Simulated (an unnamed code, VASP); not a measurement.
# TaSe2: VASP beside the unnamed code, part 2 of 2

Aim: how closely do two programs agree when they are given the same cell, functional and k mesh? Of the first pair: The structure shown is the start of the unnamed-code relaxation below; VASP solves that cell, so the two are compared at the walk's first step.

VASP 6.6.1 and the unnamed code.

So far: Set-up; the unnamed code: relaxation, PBE; VASP: single point, PBE, start cell, pair 1.

### Step 3. VASP: single point, PBE, start cell, pair 1 (continued)

Level of this step: PBE; plane waves and PAW (Ta_pv, Se) (VASP).

Numbers of over 12 decimals in the logs are rounded to 6 here.

From OUTCAR (step 3):

```text
ion  position               nearest neighbor table
   1  0.333  0.667  0.316-   2 2.57   3 2.57   2 2.57   3 2.57   2 2.57   3 2.57
   2  1.000  1.000  0.369-   1 2.57   1 2.57   1 2.57
   3  0.667  0.333  0.263-   1 2.57   1 2.57   1 2.57

  LATTYP: Found a hexagonal cell.
 ALAT       =     3.4856150000
 C/A-ratio  =     8.6563791469

 Subroutine GETGRP returns: Found 12 space group operations
 (whereof  6 operations were pure point group operations)

The static configuration has the point symmetry C_3v.
 The point group associated with its full space group is D_3d.

 Found     12 irreducible k-points:

   k-points           NKPTS =     12   k-points in BZ     NKDIM =     12   number of bands    NBANDS=     17

   dimension x,y,z NGX =    24 NGY =   24 NGZ =  200
   dimension x,y,z NGXF=    48 NGYF=   48 NGZF=  400

   ENCUT  =  400.0 eV  29.40 Ry    5.42 a.u.   5.68  5.68 49.20*2*pi/ulx,y,z

   NELECT =      23.0000    total number of electrons

 k-points in reciprocal lattice and weights: Automatic mesh
   0.00000000  0.00000000  0.00000000       0.012
   0.11111111  0.00000000  0.00000000       0.074
   0.22222222  0.00000000  0.00000000       0.074
   0.33333333 -0.00000000  0.00000000       0.074
   0.44444444  0.00000000  0.00000000       0.074
   0.11111111  0.11111111  0.00000000       0.074
   0.22222222  0.11111111  0.00000000       0.148
   0.33333333  0.11111111  0.00000000       0.148
   0.44444444  0.11111111  0.00000000       0.074
   0.22222222  0.22222222  0.00000000       0.074
   0.33333333  0.22222222  0.00000000       0.148
   0.33333333  0.33333333  0.00000000       0.025

 dipolmoment           0.000000      0.000000      0.000003 electrons x Angstroem

 average (electrostatic) potential at core
       1 -46.4670       2 -61.2605       3 -61.2606

 E-fermi :  -2.7551

 k-point     1 :       0.0000    0.0000    0.0000
  band No.  band energies     occupation
    ...
      7      -6.1461      2.00000
      8      -6.1461      2.00000
      9      -5.0909      2.00000
     10      -2.9037      1.90260
     11      -2.9037      1.90260
     12      -2.6472      0.20735
     13      -2.6472      0.20735
     14      -2.4263      0.00279
     15       1.1585      0.00000
     16       1.4761      0.00000
    ...

 k-point     2 :       0.1111    0.0000    0.0000
  band No.  band energies     occupation
    ...
      7      -6.6890      2.00000
      8      -6.0671      2.00000
      9      -4.6888      2.00000
     10      -4.3568      2.00000
     11      -3.6985      2.00000
     12      -2.6619      0.26860
     13      -1.8425      0.00000
     14      -1.8071      0.00000
     15       0.6949      0.00000
     16       1.3743      0.00000
    ...

 k-point     3 :       0.2222    0.0000    0.0000
  band No.  band energies     occupation
    ...
      8      -6.2000      2.00000
      9      -5.9566      2.00000
     10      -4.5044      2.00000
     11      -4.3044      2.00000
     12      -3.0958      1.99781
     13      -1.2771      0.00000
     14      -1.2153      0.00000
     15       0.3866      0.00000
     16       1.3686      0.00000
     17       2.3144      0.00000

  Total        1.8999315      1.8999313      3.1487044      0.0000003      0.0000000      0.0000000
  in kB        9.5883394      9.5883385     15.8904921      0.0000016      0.0000000      0.0000000
  external PRESSURE =      11.6890567 kB  Pullay stress =       0.0000000 kB

  energy-cutoff  :      400.00
  volume of cell :      317.47
      direct lattice vectors                 reciprocal lattice vectors
     3.485615000  0.000000000  0.000000000     0.286893418  0.165637952  0.000000000
    -1.742807000  3.018631000  0.000000000     0.000000000  0.331275999  0.000000000
     0.000000000  0.000000000 30.172805000     0.000000000  0.000000000  0.033142427

 POSITION                                       TOTAL-FORCE (eV/Angst)
 -----------------------------------------------------------------------------------
      0.00000      2.01242      9.53350         0.000000      0.000000      0.000000
      1.74281      3.01863     11.12670         0.000000     -0.000000      0.995845
      1.74281      1.00621      7.94030        -0.000000      0.000000     -0.995845
 -----------------------------------------------------------------------------------
    total drift:                                0.000328      0.000656     -0.000129

  FREE ENERGIE OF THE ION-ELECTRON SYSTEM (eV)
  ---------------------------------------------------
  free  energy   TOTEN  =       -21.1094921198 eV

  energy  without entropy=      -21.0898844450  energy(sigma->0) =      -21.09968828

 vacuum level on the upper side and lower side of the slab         1.951         1.951

 total charge
# of ion       s       p       d       tot
------------------------------------------
    1        0.305   6.195   2.297   8.796
    2        1.469   2.396   0.058   3.923
    3        1.469   2.396   0.058   3.923
--------------------------------------------------
tot          3.244  10.986   2.412  16.642

[... 3 further parts left out ...]
```

### Step 4. Differences

Known differences besides the potentials themselves: the unnamed code cuts the interaction across the vacuum, VASP repeats the sheet with a dipole correction (LDIPOL); the data sets hold 45 valence electrons in the unnamed code (on its default PAW (the set named soft_2) files) and 23 in VASP; the cutoff is 420 eV in the unnamed code and 400 eV in VASP. Total energies have different zeros and are not compared.

Forces (eV/Å; atoms numbered as in POSCAR):

| atom | unnamed code x, y, z | VASP x, y, z |
| --- | --- | --- |
| Ta1 | 0.000, 0.000, 0.000 | 0.000, 0.000, 0.000 |
| Se2 | 0.000, 0.000, 0.960 | 0.000, 0.000, 0.996 |
| Se3 | 0.000, 0.000, -0.960 | 0.000, 0.000, -0.996 |

The forces differ by 17 meV/Å r.m.s., which is 3.6 % of the r.m.s. force of 0.469 eV/Å (both taken over all components). Where the cell holds vacuum, a pressure given here is an average over it and none of the material.

### Step 5. Other set-ups

Further runs change the set-up of one program: the unnamed code's method, potentials or start, or VASP's data sets, cutoff or form of LDA. The table gives that difference for each run.

| run | r.m.s. force difference (meV/Å) |
| --- | --- |
| as above | 17 |
| VASP with the data sets Ta and Se_sv_GW and a cutoff of 620 eV | 26 |

### Step 6. The unnamed code: relaxation, PBE

This run makes the geometry at which the two programs are then compared.

The structure compared here is the end of the unnamed-code relaxation.

This is the run of step 2 again, met here at its other cell.

### Step 7. VASP: single point, PBE, relaxed cell, pair 2

The same cell, functional, mesh and smearing now go to VASP, with its own data sets.

The input, INCAR:

```
SYSTEM = TaSe2
PREC = Accurate
ENCUT = 400
EDIFF = 1E-06
NELM = 120
ISMEAR = -1
SIGMA = 0.05
LREAL = .FALSE.
ALGO = Normal
GGA = PE
NBANDS = 17
LASPH = .TRUE.
LORBIT = 11
LWAVE = .FALSE.
LCHARG = .FALSE.
ISIF = 2
LDIPOL = .TRUE.
IDIPOL = 3
DIPOL = 0.5 0.5 0.316
LVHAR = .TRUE.
GGA_COMPAT = .FALSE.
NELMDL = -8
```

The input, POSCAR:

```
TaSe2
1.0
    3.5012943976      0.0000000000      0.0000000000
   -1.7506471988      3.0322098944      0.0000000000
    0.0000000000      0.0000000000     30.1728045947
Ta Se
1 2
Direct
    0.3333333333      0.6666666667      0.3159633361
    1.0000000000      0.0000000000      0.3707707432
    0.6666666666      0.3333333334      0.2611559290
```

The input, KPOINTS:

```
Automatic mesh
0
Gamma
9 9 1
0 0 0
```

PAW data sets: Ta_pv and Se (PBE family, release 64).

Run with:

```console
mpirun -np 1 vasp_std
```

What it wrote:

```text
[... set-up lines as in an earlier step ...]
 entering main loop
       N       E                     dE             d eps       ncg     rms          rms(c)
DAV:   1     0.118559591627E+03    0.11856E+03   -0.86638E+03   528   0.767E+02
DAV:   2    -0.868329753375E+01   -0.12724E+03   -0.12564E+03   544   0.169E+02
DAV:   3    -0.222606130651E+02   -0.13577E+02   -0.13395E+02   583   0.559E+01
DAV:   4    -0.224590808117E+02   -0.19847E+00   -0.19778E+00   559   0.798E+00
[...]
DAV:  24    -0.211783873572E+02   -0.32592E-05   -0.93260E-08   418   0.975E-04    0.238E-04
DAV:  25    -0.211783884812E+02   -0.11240E-05   -0.16619E-08   424   0.383E-04    0.170E-04
DAV:  26    -0.211783888006E+02   -0.31940E-06   -0.23826E-09   330   0.183E-04
   1 F= -.21178389E+02 E0= -.21168655E+02  d E =-.194679E-01
```

OUTCAR, selected parts (step 7):

```text
  Total        0.0566108      0.0566108      0.0487583      0.0000000      0.0000000     -0.0000000
  in kB        0.2831431      0.2831431      0.2438686      0.0000000      0.0000000     -0.0000000
  external PRESSURE =       0.2700516 kB  Pullay stress =       0.0000000 kB

 POSITION                                       TOTAL-FORCE (eV/Angst)
 -----------------------------------------------------------------------------------
     -0.00000      2.02147      9.53350         0.000000      0.000000     -0.000000
      0.00000      0.00000     11.18719        -0.000000     -0.000000      0.022007
      1.75065      1.01074      7.87981         0.000000      0.000000     -0.022007
 -----------------------------------------------------------------------------------
    total drift:                                0.000000     -0.000000     -0.000019

  FREE ENERGIE OF THE ION-ELECTRON SYSTEM (eV)
  ---------------------------------------------------
  free  energy   TOTEN  =       -21.1783888006 eV

  energy  without entropy=      -21.1589208943  energy(sigma->0) =      -21.16865485

[... 1 part as in an earlier step ...]

[... 2 further parts left out ...]
[key lines of the parts left out:]
E-fermi :  -2.7854
```

### Step 8. Differences

What differs besides the data sets and the points named for the pairs above, as far as they apply: the data sets hold 45 valence electrons in the unnamed code (on its default PAW (the set named soft_2) files) and 23 in VASP. Total energies have different zeros and are not compared.

The largest component of a force difference here is 29 meV/Å. Where the cell holds vacuum, a pressure given here is an average over it and none of the material.

### Step 9. Results

* r.m.s. force difference (single point, PBE, start cell, pair 1): 3.6 % of the r.m.s. force
* r.m.s. force difference (single point, PBE, relaxed cell, pair 2): 14 meV/Å

**Reading.** The r.m.s. force difference is 3.6 % of the r.m.s. force (single point, PBE, start cell, pair 1), beyond the 3 % picked in this series as the mark of a large difference. The data sets hold unlike numbers of valence electrons (45 in the unnamed code and 23 in VASP), so part of the differences may come from the potentials. Single point, PBE, start cell, pair 1, VASP with the data sets Ta and Se_sv_GW and a cutoff of 620 eV: r.m.s. force difference goes from 17 to 26 meV/Å. What causes the difference of the single point, PBE, relaxed cell, pair 2 pair stays open here. How closely two codes agree says nothing of how well the functional describes the real material.

[Lines on the potential files, build, host, timing and source positions are cut from VASP's logs without a mark.]

[Logs are printed without paths, hosts, clocks, repeated set-up lines and the standing remarks that a program may print on its own settings, such as how far it seeks lower states.]

[Hosts, paths, dates, database ids (printed as entryN), source tags and the programs' standing remarks are cut or masked in the printed files.]

[VASP runs that did not converge can be left out without a line of their own.]
